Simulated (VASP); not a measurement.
# K3Pt2I10 (a cell with a defect) in VASP: further runs, part 2 of 3

VASP 6.6.1. Earlier steps stand in the parts before.

**3. Single point, PBEsol**

Contents of INCAR:

```
PREC = Accurate
ENCUT = 520
EDIFF = 1E-6
ISMEAR = -1
SIGMA = 0.05
LREAL = Auto
LASPH = T
NELM = 100
ALGO = Normal
ISIF = 2
LWAVE = F
LCHARG = F
GGA = PS
NELECT = 118.0
NBANDS = 72
```

Contents of KPOINTS:

```
regular mesh
0
Gamma
  2 2 1
```

Contents of POSCAR:

```
K3Pt2I10
1.0
    6.4264670000     -4.6059980000      0.0000000000
    6.4264670000      4.6059980000      0.0000000000
    0.0000000000      0.0000000000     11.5249780000
K Pt I
3 2 10
Direct
    0.1000965784      0.5722635224      0.2852326486
    0.8456767146      0.5869922775      0.7363311236
    0.4838283131      0.9276626352      0.2544646940
    0.0106363711      0.0092034569      0.4981441179
   -0.0078786895     -0.0108096504      0.0132841902
    0.7349923455      0.2738979203      0.5379272741
    0.3206361953      0.7326641640      0.4722264980
    0.7214810245      0.2977726338      0.9636894752
    0.2731435724      0.6924880880      0.0310456124
    0.2193211710      0.2001939374      0.5102656161
    0.2211134630      0.1954295613      0.0207722739
    0.8234989602      0.7705028451      0.4919141711
    0.7851083020      0.8008486476      0.0196356123
    0.9771262033      0.0532221981      0.2377271349
    0.0305362530      0.9553086910      0.7808865232
```

Potentials or basis: VASP PAW PBE potentials, release 64 (K_sv, Pt, I).

On the command line:

```sh
> cat potpaw_PBE.64/K_sv/POTCAR potpaw_PBE.64/Pt/POTCAR potpaw_PBE.64/I/POTCAR > POTCAR
> mpirun -np 1 vasp_std > vasp.out
```

OUTCAR:

```text
PREC = Accurate
   ENCUT = 520
   EDIFF = 1E-6
   ISMEAR = -1
   LREAL = Auto
   LASPH = T
   NELM = 100
   ISIF = 2
   GGA = PS
   NELECT = 118.0

 ion  position               nearest neighbor table
   1  0.100  0.572  0.285-  12 3.27   7 3.27   9 3.49  14 3.65
   2  0.846  0.587  0.736-  12 3.15  13 3.64   6 3.68  15 3.69
   3  0.484  0.928  0.254-   7 3.41  13 3.53  11 3.64
   4  0.011  0.009  0.498-   6 2.53  10 2.57   7 2.73  12 2.75  14 3.02  15 3.28
   5  0.992  0.989  0.013-  13 2.54  14 2.63   9 2.67  15 2.70   8 2.74  11 2.80
   6  0.735  0.274  0.538-   4 2.53   2 3.68
   7  0.321  0.733  0.472-   4 2.73   1 3.27   3 3.41  10 3.55
   8  0.721  0.298  0.964-   5 2.74
   9  0.273  0.692  0.031-   5 2.67   1 3.49
  10  0.219  0.200  0.510-   4 2.57   7 3.55
  11  0.221  0.195  0.021-   5 2.80  14 3.55   3 3.64
  12  0.823  0.771  0.492-   4 2.75   2 3.15   1 3.27
  13  0.785  0.801  0.020-   5 2.54   3 3.53   2 3.64
  14  0.977  0.053  0.238-   5 2.63   4 3.02  11 3.55   1 3.65
  15  0.031  0.955  0.781-   5 2.70   4 3.28   2 3.69

  LATTYP: Found a base centered orthorhombic cell.
 ALAT       =     9.2119960000
 B/A-ratio  =     1.3952387734
 C/A-ratio  =     1.2510836957

  Lattice vectors:

 A1 = (  -6.4264670000,  -4.6059980000,   0.0000000000)
 A2 = (   6.4264670000,  -4.6059980000,   0.0000000000)
 A3 = (   0.0000000000,   0.0000000000,  11.5249780000)

Analysis of symmetry for initial positions (statically):
=====================================================================
 Subroutine PRICEL returns:
 Original cell was already a primitive cell.

 Routine SETGRP: Setting up the symmetry group for a
 base centered orthorhombic supercell.

 Subroutine GETGRP returns: Found  1 space group operations
 (whereof  1 operations were pure point group operations)
 out of a pool of  8 trial point group operations.

[... 151 lines left out ...]
  energy-cutoff  :      520.00
  volume of cell :      682.29
 maximum number of plane-waves:     18392
 NGX is ok and might be reduce to    60
   NGX = 29   NGY = 29   NGZ = 43

 number of electron     118.0000001 magnetization

 Free energy of the ion-electron system (eV)
  ---------------------------------------------------
  ext. energy  EPLUGINS =         0.00000000
  ---------------------------------------------------
  free energy    TOTEN  =       -42.62790683 eV

  energy without entropy =      -42.62722476  energy(sigma->0) =      -42.62756580

 E-fermi :   1.3967     XC(G=0):  -7.3214

 val. band max:        1.0088738641   @ k =   0.0000   0.0000   0.0000
 cond. band min:       1.7177692077   @ k =   0.5000   0.5000   0.0000
 fundamental gap:      0.7088953437
 Fermi energy:         1.3967242135

 k-point     1 :       0.0000    0.0000    0.0000
  band No.  band energies     occupation
      1     -28.6837      2.00000
      2     -28.6784      2.00000
      3     -28.5086      2.00000
      4     -12.3465      2.00000
      5     -12.2782      2.00000
      6     -12.2731      2.00000
[... 285 lines left out ...]
     70       6.3069      0.00000
     71       6.6183      0.00000
 [bands above 71 left out]

------------------------ aborting loop because EDIFF is reached ----------------------------------------

  FORCE on cell =-STRESS in cart. coord.  units (eV):
  Direction    XX          YY          ZZ          XY          YZ          ZX
  --------------------------------------------------------------------------------------
  -------------------------------------------------------------------------------------
  Total        6.1357686      5.2727942      8.0129017     -0.7830948      1.2619342     -1.0729076
  in kB       14.4083227     12.3818425     18.8163018     -1.8389028      2.9633379     -2.5194560
  external PRESSURE =      15.2021557 kB  Pullay stress =       0.0000000 kB

 VOLUME and BASIS-vectors are now :
 -----------------------------------------------------------------------------
  energy-cutoff  :      520.00
  volume of cell :      682.29
      direct lattice vectors                 reciprocal lattice vectors
     6.426467000 -4.605998000  0.000000000     0.077803247 -0.108554107  0.000000000
     6.426467000  4.605998000  0.000000000     0.077803247  0.108554107  0.000000000
     0.000000000  0.000000000 11.524978000     0.000000000  0.000000000  0.086768062

 POSITION                                       TOTAL-FORCE (eV/Angst)
 -----------------------------------------------------------------------------------
      4.32090      2.17480      3.28730        -0.253725     -0.140993     -0.337356
      9.20700     -1.19150      8.48620        -0.142847     -0.280813      0.481262
      9.07090      2.04430      2.93270         0.052009      0.157477     -0.045834
      0.12750     -0.00660      5.74110        -0.564354     -1.470305      0.109745
     12.73283     -0.01350      0.15310         2.073416      0.197830     -0.746893
      6.48360     -2.12380      6.19960        -0.076983      0.850604      0.036170
      6.76900      1.89780      5.44240        -0.216831      0.181521      0.176522
      6.55020     -1.95160     11.10650        -0.121717     -0.204037      0.275634
      6.20560      1.93150      0.35780         0.131570     -0.073579      0.238296
      2.69600     -0.08810      5.88080         0.519565      0.296421     -0.046253
      2.67690     -0.11830      0.23940        -0.420714     -0.040161     -0.212404
     10.24380     -0.24410      5.66930         0.594710      0.498180     -0.320688
     10.19210      0.07250      0.22630        -1.135951      0.049449      0.061806
      6.62150     -4.25550      2.73980        -0.331146      0.049322      1.277529
      6.33550      4.25950      8.99970        -0.107003     -0.070917     -0.947537
 -----------------------------------------------------------------------------------
    total drift:                                0.002261     -0.003737      0.013676

  FREE ENERGIE OF THE ION-ELECTRON SYSTEM (eV)
  ---------------------------------------------------
  free  energy   TOTEN  =       -42.6279068310 eV

  energy  without entropy=      -42.6272247600  energy(sigma->0) =      -42.62756580
```

OSZICAR:

```text
N       E                     dE             d eps       ncg     rms          rms(c)
DAV:   1     0.813648917884E+03    0.81365E+03   -0.46398E+04   576   0.134E+03
DAV:   2     0.344033928633E+02   -0.77925E+03   -0.75905E+03   752   0.274E+02
DAV:   3    -0.421666082039E+02   -0.76570E+02   -0.76076E+02   736   0.827E+01
[... 11 lines left out ...]
DAV:  15    -0.426278630883E+02   -0.93314E-04   -0.77486E-05   728   0.252E-02    0.171E-02
DAV:  16    -0.426278975938E+02   -0.34505E-04   -0.25499E-05   640   0.146E-02    0.557E-03
DAV:  17    -0.426279048282E+02   -0.72344E-05   -0.61308E-06   592   0.720E-03    0.251E-03
DAV:  18    -0.426279063466E+02   -0.15184E-05   -0.10818E-06   472   0.340E-03    0.170E-03
DAV:  19    -0.426279068310E+02   -0.48440E-06   -0.62726E-07   472   0.259E-03
   1 F= -.42627907E+02 E0= -.42627566E+02  d E =-.682071E-03
```

stdout:

```text
POSCAR found type information on POSCAR K PtI
 POSCAR found :  3 types and      15 ions
 scaLAPACK will be used
 -----------------------------------------------------------------------------
|                                                                             |
|                                                                             |
|     You enforced a specific xc type in the INCAR file but a different       |
|     I HOPE YOU KNOW WHAT YOU ARE DOING!                                     |
|                                                                             |
 -----------------------------------------------------------------------------

 LDA part: xc-table for (Slater+PW92), standard interpolation
 POSCAR, INCAR and KPOINTS ok, starting setup
 FFT: planning ... GRIDC
 FFT: planning ... GRID_SOFT
 FFT: planning ... GRID
 WAVECAR not read
 entering main loop
 the old and the new charge density differ
 old charge density:   117.00000 new  118.00000
    0.187E+01
```

Run time: 4.6 min. Hardware: 1 thread of Intel Xeon 6975P-C (Granite Rapids), shared host; peak memory 0.69 GiB.

Results:

| Property | Result |
| --- | --- |
| Free energy | -42.6279 eV |
| Largest force | 2.213 eV/Å |

Forces on the atoms (eV/Å):
```
K   -0.254 -0.141 -0.337
K   -0.143 -0.281  0.481
K    0.052  0.157 -0.046
Pt  -0.564 -1.470  0.110
Pt   2.073  0.198 -0.747
I   -0.077  0.851  0.036
I   -0.217  0.182  0.177
I   -0.122 -0.204  0.276
I    0.132 -0.074  0.238
I    0.520  0.296 -0.046
I   -0.421 -0.040 -0.212
I    0.595  0.498 -0.321
I   -1.136  0.049  0.062
I   -0.331  0.049  1.278
I   -0.107 -0.071 -0.948
```

Caveat: the k points lie up to 0.55 Å⁻¹ apart; the cell carries a net charge on a neutralising background, which shifts energy and pressure; the cell is charged against a uniform background, so pressure and absolute levels hang on convention; the atoms stand as in a frame of molecular dynamics; the PAW data sets were made with another functional, which shifts forces and pressure a little; spin-orbit coupling is left out, which moves the levels of the heavy elements.

(Part 2 of 3 ends here.)
